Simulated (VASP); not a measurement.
# K2CaC2O6 (R-3m) in VASP: electric field gradients with r2SCAN

Aim: the electric field gradients of K2CaC2O6 with r2SCAN.

All numbers are computed with VASP 6.6.1; they aren't measurements. Logs are shortened: lines on timing, memory, paths and dates and some standing lists are left out, and cuts for length are marked.

## 1. The cell of the first run

It takes space group R-3m (No. 166, trigonal). The conventional cell has a = 5.391 Å, b = 5.391 Å, c = 17.907 Å, α = 90.00°, β = 90.00°, γ = 120.00°. Within 3.7 Å of K (site symmetry 3m) lie 9 O at 2.82 to 2.96 Å and 4 C at 3.21 to 3.62 Å and 3 K at 3.48 Å. Within 3.1 Å of Ca (site symmetry -3m) lie 6 O at 2.31 Å. C (site symmetry 3m) has 3 O at 1.29 Å within 1.7 Å. O (site symmetry m) has 1 C at 1.29 Å within 1.7 Å.

## 2. Electric field gradients, r2SCAN

POSCAR

```
K2CaC2O6
1.0
    2.6955390313      1.5562701853      5.9689049855
   -2.6955390313      1.5562701853      5.9689049855
    0.0000000000     -3.1125403707      5.9689049855
K Ca C O
2 1 2 6
Direct
    0.7899161285      0.7899161285      0.7899161285
    0.2100838715      0.2100838715      0.2100838715
    0.0000000000      0.0000000000      0.0000000000
    0.4123485756      0.4123485756      0.4123485756
    0.5876514243      0.5876514243      0.5876514243
    0.7257678213      0.3097742825      0.7257678213
    0.3097742825      0.7257678213      0.7257678213
    0.7257678213      0.7257678213      0.3097742825
    0.2742321787      0.2742321787      0.6902257175
    0.6902257175      0.2742321787      0.2742321787
    0.2742321787      0.6902257175      0.2742321787
```

INCAR.step1

```
ALGO     = Normal         # electronic algorithm
EDIFF    = 1E-4           # SCF threshold, eV
ENCUT    = 520            # plane-wave cutoff, eV
GGA      = PE             # functional
ISMEAR   = -1             # smearing method
LASPH    = True           # aspherical terms in the spheres
LCHARG   = False          # write CHGCAR
LREAL    = False          # projectors in reciprocal space
LWAVE    = True           # write WAVECAR
NBANDS   = 47             # bands
NELM     = 100            # most SCF steps
PREC     = Accurate       # precision mode
SIGMA    = 0.02           # smearing width, eV
```

INCAR.step2

```
ALGO     = Normal         # electronic algorithm
EDIFF    = 1E-8           # SCF threshold, eV
ENCUT    = 520            # plane-wave cutoff, eV
ISIF     = 2              # what is computed and relaxed
ISMEAR   = -1             # smearing method
ISTART   = 1            
LASPH    = True           # aspherical terms in the spheres
LCHARG   = False          # write CHGCAR
LEFG     = True         
LMIXTAU  = True         
LREAL    = False          # projectors in reciprocal space
LWAVE    = False          # write WAVECAR
METAGGA  = R2SCAN         # meta-GGA
NBANDS   = 47             # bands
NELM     = 100            # most SCF steps
PREC     = Accurate       # precision mode
SIGMA    = 0.02           # smearing width, eV
```

KPOINTS

```
k-points
0
Gamma
  5 5 5
```

Potentials or basis: VASP PAW PBE potentials, release 64 (K_sv, Ca_sv, C, O).

On the command line:

```bash
> cat potpaw_PBE.64/K_sv/POTCAR potpaw_PBE.64/Ca_sv/POTCAR potpaw_PBE.64/C/POTCAR potpaw_PBE.64/O/POTCAR > POTCAR
> cp INCAR.step1 INCAR
> mpirun -np 1 vasp_std > vasp.out
> cp INCAR.step2 INCAR
> mpirun -np 1 vasp_std > vasp.out
```

OUTCAR:

```text
EDIFF = 1E-8
   ENCUT = 520
   ISIF = 2
   ISMEAR = -1
   ISTART = 1
   LASPH = True
   LREAL = False
   METAGGA = R2SCAN
   NELM = 100
   PREC = Accurate

 ion  position               nearest neighbor table
   1  0.790  0.790  0.790-  10 2.82  11 2.82   9 2.82   9 2.82  10 2.82  11 2.82   2 3.48   2 3.48
                             2 3.48
   2  0.210  0.210  0.210-   6 2.82   7 2.82   8 2.82   8 2.82   6 2.82   7 2.82   1 3.48   1 3.48
                             1 3.48
   3  0.000  0.000  0.000-   8 2.31   9 2.31   6 2.31   7 2.31  10 2.31  11 2.31
   4  0.412  0.412  0.412-  10 1.29  11 1.29   9 1.29
   5  0.588  0.588  0.588-   6 1.29   7 1.29   8 1.29
   6  0.726  0.310  0.726-   5 1.29   3 2.31   2 2.82   2 2.82
   7  0.310  0.726  0.726-   5 1.29   3 2.31   2 2.82   2 2.82
   8  0.726  0.726  0.310-   5 1.29   3 2.31   2 2.82   2 2.82
   9  0.274  0.274  0.690-   4 1.29   3 2.31   1 2.82   1 2.82
  10  0.690  0.274  0.274-   4 1.29   3 2.31   1 2.82   1 2.82
  11  0.274  0.690  0.274-   4 1.29   3 2.31   1 2.82   1 2.82

  LATTYP: Found a trigonal (rhomboedric) cell.
 ALAT       =     6.7316962413
 COS(alpha) =     0.6793197425

  Lattice vectors:

 A1 = (   2.6955390313,   1.5562701853,   5.9689049855)
 A2 = (  -2.6955390313,   1.5562701853,   5.9689049855)
 A3 = (   0.0000000000,  -3.1125403707,   5.9689049855)

Analysis of symmetry for initial positions (statically):
=====================================================================
 Subroutine PRICEL returns:
 Original cell was already a primitive cell.

 Routine SETGRP: Setting up the symmetry group for a
 trigonal (rhombohedral) supercell.

 Subroutine GETGRP returns: Found 12 space group operations
 (whereof 12 operations were pure point group operations)
 out of a pool of 12 trial point group operations.

The static configuration has the point symmetry D_3d.

Analysis of symmetry for dynamics (positions and initial velocities):
=====================================================================
 Subroutine PRICEL returns:
 Original cell was already a primitive cell.

 Routine SETGRP: Setting up the symmetry group for a
 trigonal (rhombohedral) supercell.

 Subroutine GETGRP returns: Found 12 space group operations
 (whereof 12 operations were pure point group operations)
 out of a pool of 12 trial point group operations.

The dynamic configuration has the point symmetry D_3d.

 Subroutine INISYM returns: Found 12 space group operations
 (whereof 12 operations are pure point group operations),
 and found     1 'primitive' translations

----------------------------------------------------------------------------------------

                                     Primitive cell

  volume of cell :     150.2369

  direct lattice vectors                    reciprocal lattice vectors
     2.695539031  1.556270185  5.968904986     0.185491656  0.107093658  0.055844972
    -2.695539031  1.556270185  5.968904986    -0.185491656  0.107093658  0.055844972
     0.000000000 -3.112540371  5.968904986     0.000000000 -0.214187316  0.055844972

  length of vectors
     6.731696241  6.731696241  6.731696241     0.221347842  0.221347842  0.221347842

  position of ions in fractional coordinates (direct lattice)
     0.789916129  0.789916129  0.789916129
     0.210083871  0.210083871  0.210083871
     0.000000000  0.000000000  0.000000000
     0.412348576  0.412348576  0.412348576
     0.587651424  0.587651424  0.587651424
     0.725767821  0.309774283  0.725767821
     0.309774283  0.725767821  0.725767821
     0.725767821  0.725767821  0.309774283
     0.274232179  0.274232179  0.690225717
     0.690225717  0.274232179  0.274232179
     0.274232179  0.690225717  0.274232179

  ion indices of the primitive-cell ions
   primitive index   ion index
                 1           1
                 2           2
                 3           3
                 4           4
[... 91 lines left out ...]
   IMIX   =      4    mixing-type and parameters
     AMIX     =   0.40;   BMIX     =  1.00
     AMIX_MAG =   1.60;   BMIX_MAG =  1.00
  volume/ion in A,a.u.               =      13.66        92.17
  Fermi-wavevector in a.u.,A,eV,Ry     =   1.281131  2.420986 22.331191  1.641296
  Thomas-Fermi vector in A             =   2.413519
   LORBIT       =      0    0 simple, 1 ext, 2 COOP (PROOUT), +10 PAW based schemes
   METAGGA = R2SCAN    functional components
   LHFCALC =     F    Hartree Fock is set to
   AEXX    =    0.0000 exact exchange contribution
   IVDW    =     0    specifies the selected vdW correction
   LEPSILON=     F    determine dielectric tensor
   LRPA    =     F    only Hartree local field effects (RPA)
 non-spin polarized calculation
  energy-cutoff  :      520.00
  volume of cell :      150.24
 maximum number of plane-waves:      4067
 NGX is ok and might be reduce to    50
   NGX = 25   NGY = 25   NGZ = 25

 number of electron      72.0000002 magnetization

 Free energy of the ion-electron system (eV)
  ---------------------------------------------------
  ext. energy  EPLUGINS =         0.00000000
  ---------------------------------------------------
  free energy    TOTEN  =       -98.51005220 eV

  energy without entropy =      -98.51005220  energy(sigma->0) =      -98.51005220

 E-fermi :   0.9153     XC(G=0):  -9.9133

 val. band max:        0.4706230754   @ k =   0.0000   0.0000   0.0000
 cond. band min:       5.6413703150   @ k =   0.0000   0.0000   0.0000
 fundamental gap:      5.1707472397
 Fermi energy:         0.9152859500

 k-point     1 :       0.0000    0.0000    0.0000
  band No.  band energies     occupation
      1     -39.1195      2.00000
      2     -28.9038      2.00000
      3     -28.8180      2.00000
      4     -22.4759      2.00000
      5     -22.4335      2.00000
      6     -19.8949      2.00000
[... 939 lines left out ...]
     46       9.6406      0.00000
     47       9.9695      0.00000

------------------------ aborting loop because EDIFF is reached ----------------------------------------

  FORCE on cell =-STRESS in cart. coord.  units (eV):
  Direction    XX          YY          ZZ          XY          YZ          ZX
  --------------------------------------------------------------------------------------
  -------------------------------------------------------------------------------------
  Total       -0.0611917     -0.0611917      0.3025365      0.0000000     -0.0000000      0.0000000
  in kB       -0.6525688     -0.6525688      3.2263527      0.0000000     -0.0000000      0.0000000
  external PRESSURE =       0.6404050 kB  Pullay stress =       0.0000000 kB

 VOLUME and BASIS-vectors are now :
 -----------------------------------------------------------------------------
  energy-cutoff  :      520.00
  volume of cell :      150.24
      direct lattice vectors                 reciprocal lattice vectors
     2.695539031  1.556270185  5.968904986     0.185491656  0.107093658  0.055844972
    -2.695539031  1.556270185  5.968904986    -0.185491656  0.107093658  0.055844972
     0.000000000 -3.112540371  5.968904986     0.000000000 -0.214187316  0.055844972

 POSITION                                       TOTAL-FORCE (eV/Angst)
 -----------------------------------------------------------------------------------
      0.00000     -0.00000     14.14480        -0.000000     -0.000000      0.038080
      0.00000     -0.00000      3.76191        -0.000000      0.000000     -0.038080
      0.00000      0.00000      0.00000        -0.000000      0.000000      0.000000
      0.00000     -0.00000      7.38381        -0.000000     -0.000000      0.076001
      0.00000     -0.00000     10.52291        -0.000000      0.000000     -0.076001
      1.12133     -0.64740     10.51309        -0.136203      0.078637     -0.008639
     -1.12133     -0.64740     10.51309         0.136203      0.078637     -0.008639
      0.00000      1.29480     10.51309        -0.000000     -0.157274     -0.008639
      0.00000     -1.29480      7.39362        -0.000000      0.157274      0.008639
      1.12133      0.64740      7.39362        -0.136203     -0.078637      0.008639
     -1.12133      0.64740      7.39362         0.136203     -0.078637      0.008639
 -----------------------------------------------------------------------------------
    total drift:                                0.000000      0.000000      0.000001

  FREE ENERGIE OF THE ION-ELECTRON SYSTEM (eV)
  ---------------------------------------------------
  free  energy   TOTEN  =       -98.5100521962 eV

  energy  without entropy=      -98.5100521962  energy(sigma->0) =      -98.51005220

 Electric field gradients (V/A^2)
---------------------------------------------------------------------
 ion       V_xx      V_yy      V_zz      V_xy      V_xz      V_yz
---------------------------------------------------------------------
   1     -11.617   -11.617    23.234     0.000     0.000     0.000
   2     -11.617   -11.617    23.234     0.000    -0.000     0.000
   3       0.020     0.020    -0.040    -0.000     0.000     0.000
   4     -20.287   -20.287    40.573    -0.000    -0.000     0.000
   5     -20.287   -20.287    40.573     0.000     0.000     0.000
   6      61.212   -61.851     0.638  -106.576    -1.348     0.778
   7      61.212   -61.851     0.638   106.576     1.348     0.778
   8    -123.382   122.744     0.638    -0.000    -0.000    -1.557
   9    -123.382   122.744     0.638     0.000    -0.000    -1.557
  10      61.212   -61.851     0.638   106.576     1.348     0.778
  11      61.212   -61.851     0.638  -106.576    -1.348     0.778
---------------------------------------------------------------------

 Electric field gradients after diagonalization (V/A^2)
 (convention: |V_zz| > |V_xx| > |V_yy|)
----------------------------------------------------------------------
 ion       V_xx      V_yy      V_zz     asymmetry (V_yy - V_xx)/ V_zz
----------------------------------------------------------------------
   1     -11.617   -11.617    23.234       0.000
   2     -11.617   -11.617    23.234       0.000
   3       0.020     0.020    -0.040       0.000
   4     -20.287   -20.287    40.573       0.000
   5     -20.287   -20.287    40.573       0.000
   6     122.764     0.618  -123.382       0.990
   7     122.764     0.618  -123.382       0.990
   8     122.764     0.618  -123.382       0.990
   9     122.764     0.618  -123.382       0.990
  10     122.764     0.618  -123.382       0.990
  11     122.764     0.618  -123.382       0.990
----------------------------------------------------------------------

           NMR quadrupolar parameters

 Cq : quadrupolar parameter    Cq=e*Q*V_zz/h
 eta: asymmetry parameters     (V_yy - V_xx)/ V_zz
 Q  : nuclear electric quadrupole moment in mb (millibarn)
----------------------------------------------------------------------
 ion       Cq(MHz)       eta       Q (mb)
----------------------------------------------------------------------
   1       0.056       0.000       1.000
   2       0.056       0.000       1.000
   3      -0.000       0.000       1.000
   4       0.098       0.000       1.000
   5       0.098       0.000       1.000
   6      -0.298       0.990       1.000
   7      -0.298       0.990       1.000
   8      -0.298       0.990       1.000
   9      -0.298       0.990       1.000
  10      -0.298       0.990       1.000
  11      -0.298       0.990       1.000
----------------------------------------------------------------------
```

Run time: 30 min. Hardware: 1 thread of AMD EPYC 7R43 (Zen 3), shared host; peak memory 0.4 GiB.

Results:

| Quantity | Value |
| --- | --- |
| Free energy | -98.5101 eV |
| Pressure | 0.1 GPa |
| Largest force | 0.158 eV/Å |
| Band gap on the k mesh | 5.17 eV, direct |

Forces on the atoms (eV/Å):
```
K    0.000  0.000  0.038
K    0.000  0.000 -0.038
Ca   0.000  0.000  0.000
C    0.000  0.000  0.076
C    0.000  0.000 -0.076
O   -0.136  0.079 -0.009
O    0.136  0.079 -0.009
O    0.000 -0.157 -0.009
O    0.000  0.157  0.009
O   -0.136 -0.079  0.009
O    0.136 -0.079  0.009
```

Stress tensor (GPa, compression positive):
```
-0.07  0.00  0.00
 0.00 -0.07  0.00
 0.00  0.00  0.32
```

Electric field gradients, principal values (V/Å²):
| atom | least | middle | greatest (by size) |
| --- | --- | --- | --- |
| 1 K | -11.617 | -11.617 | 23.234 |
| 2 K | -11.617 | -11.617 | 23.234 |
| 3 Ca | 0.020 | 0.020 | -0.040 |
| 4 C | -20.287 | -20.287 | 40.573 |
| 5 C | -20.287 | -20.287 | 40.573 |
| 6 O | 0.618 | 122.764 | -123.382 |
| 7 O | 0.618 | 122.764 | -123.382 |
| 8 O | 0.618 | 122.764 | -123.382 |
| 9 O | 0.618 | 122.764 | -123.382 |
| 10 O | 0.618 | 122.764 | -123.382 |
| 11 O | 0.618 | 122.764 | -123.382 |

Caveat: without QUAD_EFG the Cq values of the log hold for a quadrupole moment of 1 mb, not for the nuclei; the PAW data sets were made with another functional, which shifts forces and pressure a little.
